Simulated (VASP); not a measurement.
# PIr2 (Fm-3m) in VASP: notebook, part 2 of 2

VASP 6.6.1. Earlier steps stand in the parts before.

## 4. Single point, PBEsol

This run uses another cell than the first one, of 14.11 Å³/atom, 1.031 times its volume.

Input file INCAR:

```
  PREC = Accurate
  ENCUT = 520
  EDIFF = 1E-7
  ISMEAR = 0
  SIGMA = 0.1
  LREAL = F
  LASPH = T
  NELM = 100
  ALGO = Normal
  ISIF = 2
  LWAVE = F
  LCHARG = F
  GGA = PS
  NBANDS = 18
```

Input file KPOINTS:

```
regular mesh
0
Gamma
  14 14 14
```

Input file POSCAR:

```
PIr2
1.0
    0.0000000000      2.7663420372      2.7663420372
    2.7663420372      0.0000000000      2.7663420372
    2.7663420372      2.7663420372      0.0000000000
P Ir
1 2
Direct
    0.0000000000      0.0000000000      0.0000000000
    0.2500000000      0.2500000000      0.2500000000
    0.7500000000      0.7500000000      0.7500000000
```

Potentials or basis: VASP PAW PBE potentials, release 64 (P, Ir).

The run is started by

```
$ cat potpaw_PBE.64/P/POTCAR potpaw_PBE.64/Ir/POTCAR > POTCAR
$ mpirun -np 1 vasp_std > vasp.out
```

OUTCAR:

```text
PREC = Accurate
   ENCUT = 520
   EDIFF = 1E-7
   ISMEAR = 0
   LREAL = F
   LASPH = T
   NELM = 100
   ISIF = 2
   GGA = PS

 ion  position               nearest neighbor table
   1  0.000  0.000  0.000-   3 2.40   2 2.40   3 2.40   2 2.40   3 2.40   3 2.40   2 2.40   2 2.40

   2  0.250  0.250  0.250-   1 2.40   1 2.40   1 2.40   1 2.40   3 2.77   3 2.77   3 2.77   3 2.77
                             3 2.77   3 2.77
   3  0.750  0.750  0.750-   1 2.40   1 2.40   1 2.40   1 2.40   2 2.77   2 2.77   2 2.77   2 2.77
                             2 2.77   2 2.77

  LATTYP: Found a face centered cubic cell.
 ALAT       =     5.5326840744

  Lattice vectors:

 A1 = (   0.0000000000,   2.7663420372,   2.7663420372)
 A2 = (   2.7663420372,   0.0000000000,   2.7663420372)
 A3 = (   2.7663420372,   2.7663420372,   0.0000000000)

Analysis of symmetry for initial positions (statically):
=====================================================================
 Subroutine PRICEL returns:
 Original cell was already a primitive cell.

 Routine SETGRP: Setting up the symmetry group for a
 face centered cubic supercell.

 Subroutine GETGRP returns: Found 48 space group operations
 (whereof 48 operations were pure point group operations)
 out of a pool of 48 trial point group operations.

The static configuration has the point symmetry O_h .

Analysis of symmetry for dynamics (positions and initial velocities):
=====================================================================
 Subroutine PRICEL returns:
 Original cell was already a primitive cell.

 Routine SETGRP: Setting up the symmetry group for a
 face centered cubic supercell.

 Subroutine GETGRP returns: Found 48 space group operations
 (whereof 48 operations were pure point group operations)
 out of a pool of 48 trial point group operations.

The dynamic configuration has the point symmetry O_h .

 Subroutine INISYM returns: Found 48 space group operations
 (whereof 48 operations are pure point group operations),
 and found     1 'primitive' translations

----------------------------------------------------------------------------------------

                                     Primitive cell

  volume of cell :      42.3397

  direct lattice vectors                    reciprocal lattice vectors
     0.000000000  2.766342037  2.766342037    -0.180744099  0.180744099  0.180744099
     2.766342037  0.000000000  2.766342037     0.180744099 -0.180744099  0.180744099
     2.766342037  2.766342037  0.000000000     0.180744099  0.180744099 -0.180744099

  length of vectors
     3.912198427  3.912198427  3.912198427     0.313057963  0.313057963  0.313057963

  position of ions in fractional coordinates (direct lattice)
     0.000000000  0.000000000  0.000000000
     0.250000000  0.250000000  0.250000000
     0.750000000  0.750000000  0.750000000

  ion indices of the primitive-cell ions
   primitive index   ion index
                 1           1
                 2           2
                 3           3

----------------------------------------------------------------------------------------

 KPOINTS: regular mesh

Automatic generation of k-mesh.
 Grid dimensions read from file:
 generate k-points for:   14   14   14

 Generating k-lattice:

  Cartesian coordinates                     Fractional coordinates (reciprocal lattice)
    -0.012910293  0.012910293  0.012910293     0.071428571  0.000000000  0.000000000
     0.012910293 -0.012910293  0.012910293     0.000000000  0.071428571  0.000000000
     0.012910293  0.012910293 -0.012910293     0.000000000  0.000000000  0.071428571

  Length of vectors
     0.022361283  0.022361283  0.022361283

  Shift w.r.t. Gamma in fractional coordinates (k-lattice)
     0.000000000  0.000000000  0.000000000

 Subroutine IBZKPT returns following result:
 ===========================================

 Found    104 irreducible k-points:

 Following reciprocal coordinates:
            Coordinates               Weight
  0.000000  0.000000  0.000000      1.000000
  0.071429  0.000000  0.000000      8.000000
  0.142857  0.000000  0.000000      8.000000
  0.214286  0.000000  0.000000      8.000000
  0.285714  0.000000  0.000000      8.000000
  0.357143  0.000000  0.000000      8.000000
[... 16 lines left out ...]
  0.214286  0.142857  0.000000     24.000000
  0.285714  0.142857  0.000000     24.000000
 [... further k-points ...]
   k-points           NKPTS =    104   k-points in BZ     NKDIM =    104   number of bands    NBANDS=     18
   number of dos      NEDOS =    301   number of ions     NIONS =      3
   total plane-waves  NPLWV =  27000
   dimension x,y,z NGX =    30 NGY =   30 NGZ =   30
   dimension x,y,z NGXF=    60 NGYF=   60 NGZF=   60
   ions per type =               1   2
   NGX,Y,Z   is equivalent  to a cutoff of  12.75, 12.75, 12.75 a.u.
   NGXF,Y,Z  is equivalent  to a cutoff of  25.50, 25.50, 25.50 a.u.
 SYSTEM =  unknown system
   PREC   = accura    normal or accurate (medium, high low for compatibility)
   ISTART =      0    job   : 0-new  1-cont  2-samecut
   ICHARG =      2    charge: 1-file 2-atom 10-const
   ISPIN  =      1    spin polarized calculation?
   LNONCOLLINEAR =      F non collinear calculations
   LSORBIT =      F    spin-orbit coupling
   LASPH  =      T    aspherical Exc in radial PAW
   ENCUT  =  520.0 eV  38.22 Ry    6.18 a.u.   7.27  7.27  7.27*2*pi/ulx,y,z
   NELM   =    100;   NELMIN=  2; NELMDL= -5     # of ELM steps
   EDIFF  = 0.1E-06   stopping-criterion for ELM
   LREAL  =      F    real-space projection
   EDIFFG = 0.1E-05   stopping-criterion for IOM
   NSW    =      0    number of steps for IOM
   IBRION =     -1    ionic relax: 0-MD 1-quasi-New 2-CG
   NFREE  =      0    steps in history (QN), initial steepest desc. (CG)
   ISIF   =      2    stress and relaxation
   ISYM   =      2    0-nonsym 1-usesym 2-fastsym
   POTIM  = 0.5000    time-step for ionic-motion
   TEBEG  =    0.0;   TEEND  =   0.0 temperature during run
   PSTRESS=    0.0 pullay stress
   NELECT =      23.0000    total number of electrons
   NUPDOWN=      -1.0000    fix difference up-down
   EMIN   =  10.00;   EMAX   =-10.00  energy-range for DOS
   EFERMI =   0.00;   METHOD = LEGACY
   ISMEAR =     0;   SIGMA  =   0.10  broadening in eV -4-tet -1-fermi 0-gaus
   EFERMI_NEDOS =   21; number of points for ismear=-14 and -15
   IALGO  =     38    algorithm
   IMIX   =      4    mixing-type and parameters
     AMIX     =   0.40;   BMIX     =  1.00
     AMIX_MAG =   1.60;   BMIX_MAG =  1.00
  volume/ion in A,a.u.               =      14.11        95.24
  Fermi-wavevector in a.u.,A,eV,Ry     =   1.335780  2.524258 24.276983  1.784308
  Thomas-Fermi vector in A             =   2.464458
   LORBIT       =      0    0 simple, 1 ext, 2 COOP (PROOUT), +10 PAW based schemes
   GGA     = PS    functional components
   LHFCALC =     F    Hartree Fock is set to
   AEXX    =    0.0000 exact exchange contribution
   IVDW    =     0    specifies the selected vdW correction
   LEPSILON=     F    determine dielectric tensor
   LRPA    =     F    only Hartree local field effects (RPA)
 non-spin polarized calculation
 Gauss-broadening in eV      SIGMA  =   0.10
  energy-cutoff  :      520.00
  volume of cell :       42.34
 maximum number of plane-waves:      1158
 NGX is ok and might be reduce to    30
   NGX = 15   NGY = 15   NGZ = 15

 number of electron      23.0000001 magnetization

 Free energy of the ion-electron system (eV)
  ---------------------------------------------------
  ext. energy  EPLUGINS =         0.00000000
  ---------------------------------------------------
  free energy    TOTEN  =       -26.71623675 eV

  energy without entropy =      -26.71290521  energy(sigma->0) =      -26.71457098

 E-fermi :   9.8415     XC(G=0): -13.0951

 val. band max:        9.8068566539   @ k =   0.3571   0.1429   0.0000
 cond. band min:       9.8564944034   @ k =   0.5000   0.3571   0.1429
 fundamental gap:      0.0496377495
 Fermi energy:         9.8414782554

 k-point     1 :       0.0000    0.0000    0.0000
  band No.  band energies     occupation
      1      -4.6838      2.00000
      2       2.2194      2.00000
      3       2.2194      2.00000
      4       2.2194      2.00000
      5       3.8643      2.00000
      6       3.8643      2.00000
[... 481 lines left out ...]
      5       4.3920      2.00000
      6       4.8063      2.00000
[... 10 lines left out ...]
     17      17.2830      0.00000
     18      17.2955      0.00000

 [... further k-points ...]

------------------------ aborting loop because EDIFF is reached ----------------------------------------

  FORCE on cell =-STRESS in cart. coord.  units (eV):
  Direction    XX          YY          ZZ          XY          YZ          ZX
  --------------------------------------------------------------------------------------
  -------------------------------------------------------------------------------------
  Total        0.3226665      0.3226665      0.3226665     -0.0000000     -0.0000000      0.0000000
  in kB       12.2100340     12.2100340     12.2100340     -0.0000000     -0.0000000      0.0000000
  external PRESSURE =      12.2100340 kB  Pullay stress =       0.0000000 kB

 VOLUME and BASIS-vectors are now :
 -----------------------------------------------------------------------------
  energy-cutoff  :      520.00
  volume of cell :       42.34
      direct lattice vectors                 reciprocal lattice vectors
     0.000000000  2.766342037  2.766342037    -0.180744099  0.180744099  0.180744099
     2.766342037  0.000000000  2.766342037     0.180744099 -0.180744099  0.180744099
     2.766342037  2.766342037  0.000000000     0.180744099  0.180744099 -0.180744099

 POSITION                                       TOTAL-FORCE (eV/Angst)
 -----------------------------------------------------------------------------------
      0.00000      0.00000      0.00000        -0.000000     -0.000000     -0.000000
      1.38317      1.38317      1.38317        -0.000000     -0.000000     -0.000000
      4.14951      4.14951      4.14951         0.000000      0.000000      0.000000
 -----------------------------------------------------------------------------------
    total drift:                               -0.000000      0.000000      0.000000

  FREE ENERGIE OF THE ION-ELECTRON SYSTEM (eV)
  ---------------------------------------------------
  free  energy   TOTEN  =       -26.7162367505 eV

  energy  without entropy=      -26.7129052083  energy(sigma->0) =      -26.71457098
```

Run time: 37 s. Hardware: 1 thread of Intel Xeon 6975P-C (Granite Rapids), shared host; peak memory 0.22 GiB.

What came out:

* Free energy: -26.7162 eV
* Pressure: 1.2 GPa

Levels at points of the mesh, in eV from the Fermi level:
```
           k point  band 9  band 10  band 11  band 12  band 13  band 14  band 15  band 16
(0.00, 0.00, 0.00)   -0.53     0.44     1.64     1.64     4.46     4.46     4.46     4.98
(0.50, 0.00, 0.00)   -2.82    -2.62    -2.62    -2.52     3.80     4.44     4.44     8.15
(0.50, 0.50, 0.00)   -2.44    -0.89    -0.89    -0.05     1.49     1.74     5.45     6.53
```

Caveat: the PAW data sets were made with another functional, which shifts forces and pressure a little; spin-orbit coupling is left out, which moves the levels of the heavy elements.

## 5. Single point, PBEsol (volume scaled by 1.03)

Input file INCAR:

```
SYSTEM = PIr2
  ALGO = Normal
  EDIFF = 1E-6
  ENCUT = 520
  GGA = PS
  ISIF = 2
  ISMEAR = 0
  LASPH = .True.
  LCHARG = .False.
  LREAL = .False.
  LWAVE = .False.
  NBANDS = 18
  NELM = 60
  PREC = Accurate
  SIGMA = 0.1
```

Input file KPOINTS:

```
k-points
0
Gamma
  14 14 14
  0 0 0
```

Input file POSCAR:

```
PIr2
1.0
    0.0000000000      2.7937333437      2.7937333437
    2.7937333437      0.0000000000      2.7937333437
    2.7937333437      2.7937333437      0.0000000000
P Ir
1 2
Direct
    0.0000000000      0.0000000000      0.0000000000
    0.2500000000      0.2500000000      0.2500000000
    0.7500000000      0.7500000000      0.7500000000
```

The run is started by

```
$ cat potpaw_PBE.64/P/POTCAR potpaw_PBE.64/Ir/POTCAR > POTCAR
$ mpirun -np 1 vasp_std > vasp.out
```

Run time: 33 s. Hardware: 1 thread of Intel Xeon 6975P-C (Granite Rapids), shared host; peak memory 0.22 GiB.

The run converged. Its results:

* Free energy: -26.6913 eV
* Pressure: -7.4 GPa

Levels at points of the mesh, in eV from the Fermi level:
| k point | band 8 | band 9 | band 10 | band 11 | band 12 | band 13 | band 14 | band 15 | band 16 | band 17 |
| --- | --- | --- | --- | --- | --- | --- | --- | --- | --- | --- |
| (0.00, 0.00, 0.00) | -0.52 | -0.52 | 0.36 | 1.54 | 1.54 | 4.31 | 4.31 | 4.31 | 4.91 | 4.91 |
| (0.50, 0.00, 0.00) | -2.69 | -2.69 | -2.51 | -2.51 | -2.41 | 3.56 | 4.26 | 4.26 | 8.01 | 8.01 |
| (0.50, 0.50, 0.00) | -2.33 | -2.33 | -0.83 | -0.83 | -0.06 | 1.40 | 1.65 | 5.24 | 6.28 | 8.61 |

Caveat: the cell differs from its parent crystal (volume scaled by 1.03); the PAW data sets were made with another functional, which shifts forces and pressure a little; spin-orbit coupling is left out, which moves the levels of the heavy elements.

## 6. Overview

| cell | gap on the mesh (eV) | pressure (GPa) |
| --- | --- | --- |
| a = 3.873 Å, angles 60.0°, 3 atoms | none | 11.5 |
| a = 3.912 Å, angles 60.0°, 3 atoms | none | 1.2 |
| a = 3.951 Å, angles 60.0°, 3 atoms | none | -7.4 |

Alike in all rows: task single point; level PBEsol; potentials or basis VASP PAW PBE potentials, release 64 (P, Ir); no spin polarisation; k mesh 14 × 14 × 14; cutoff (eV) 520; smearing gaussian 0.1 eV.

Caveats: the PAW data sets were made with another functional, which shifts forces and pressure a little; spin-orbit coupling is left out, which moves the levels of the heavy elements.

Total energies depend on the potentials used, so only differences within one code and one set of settings carry meaning.
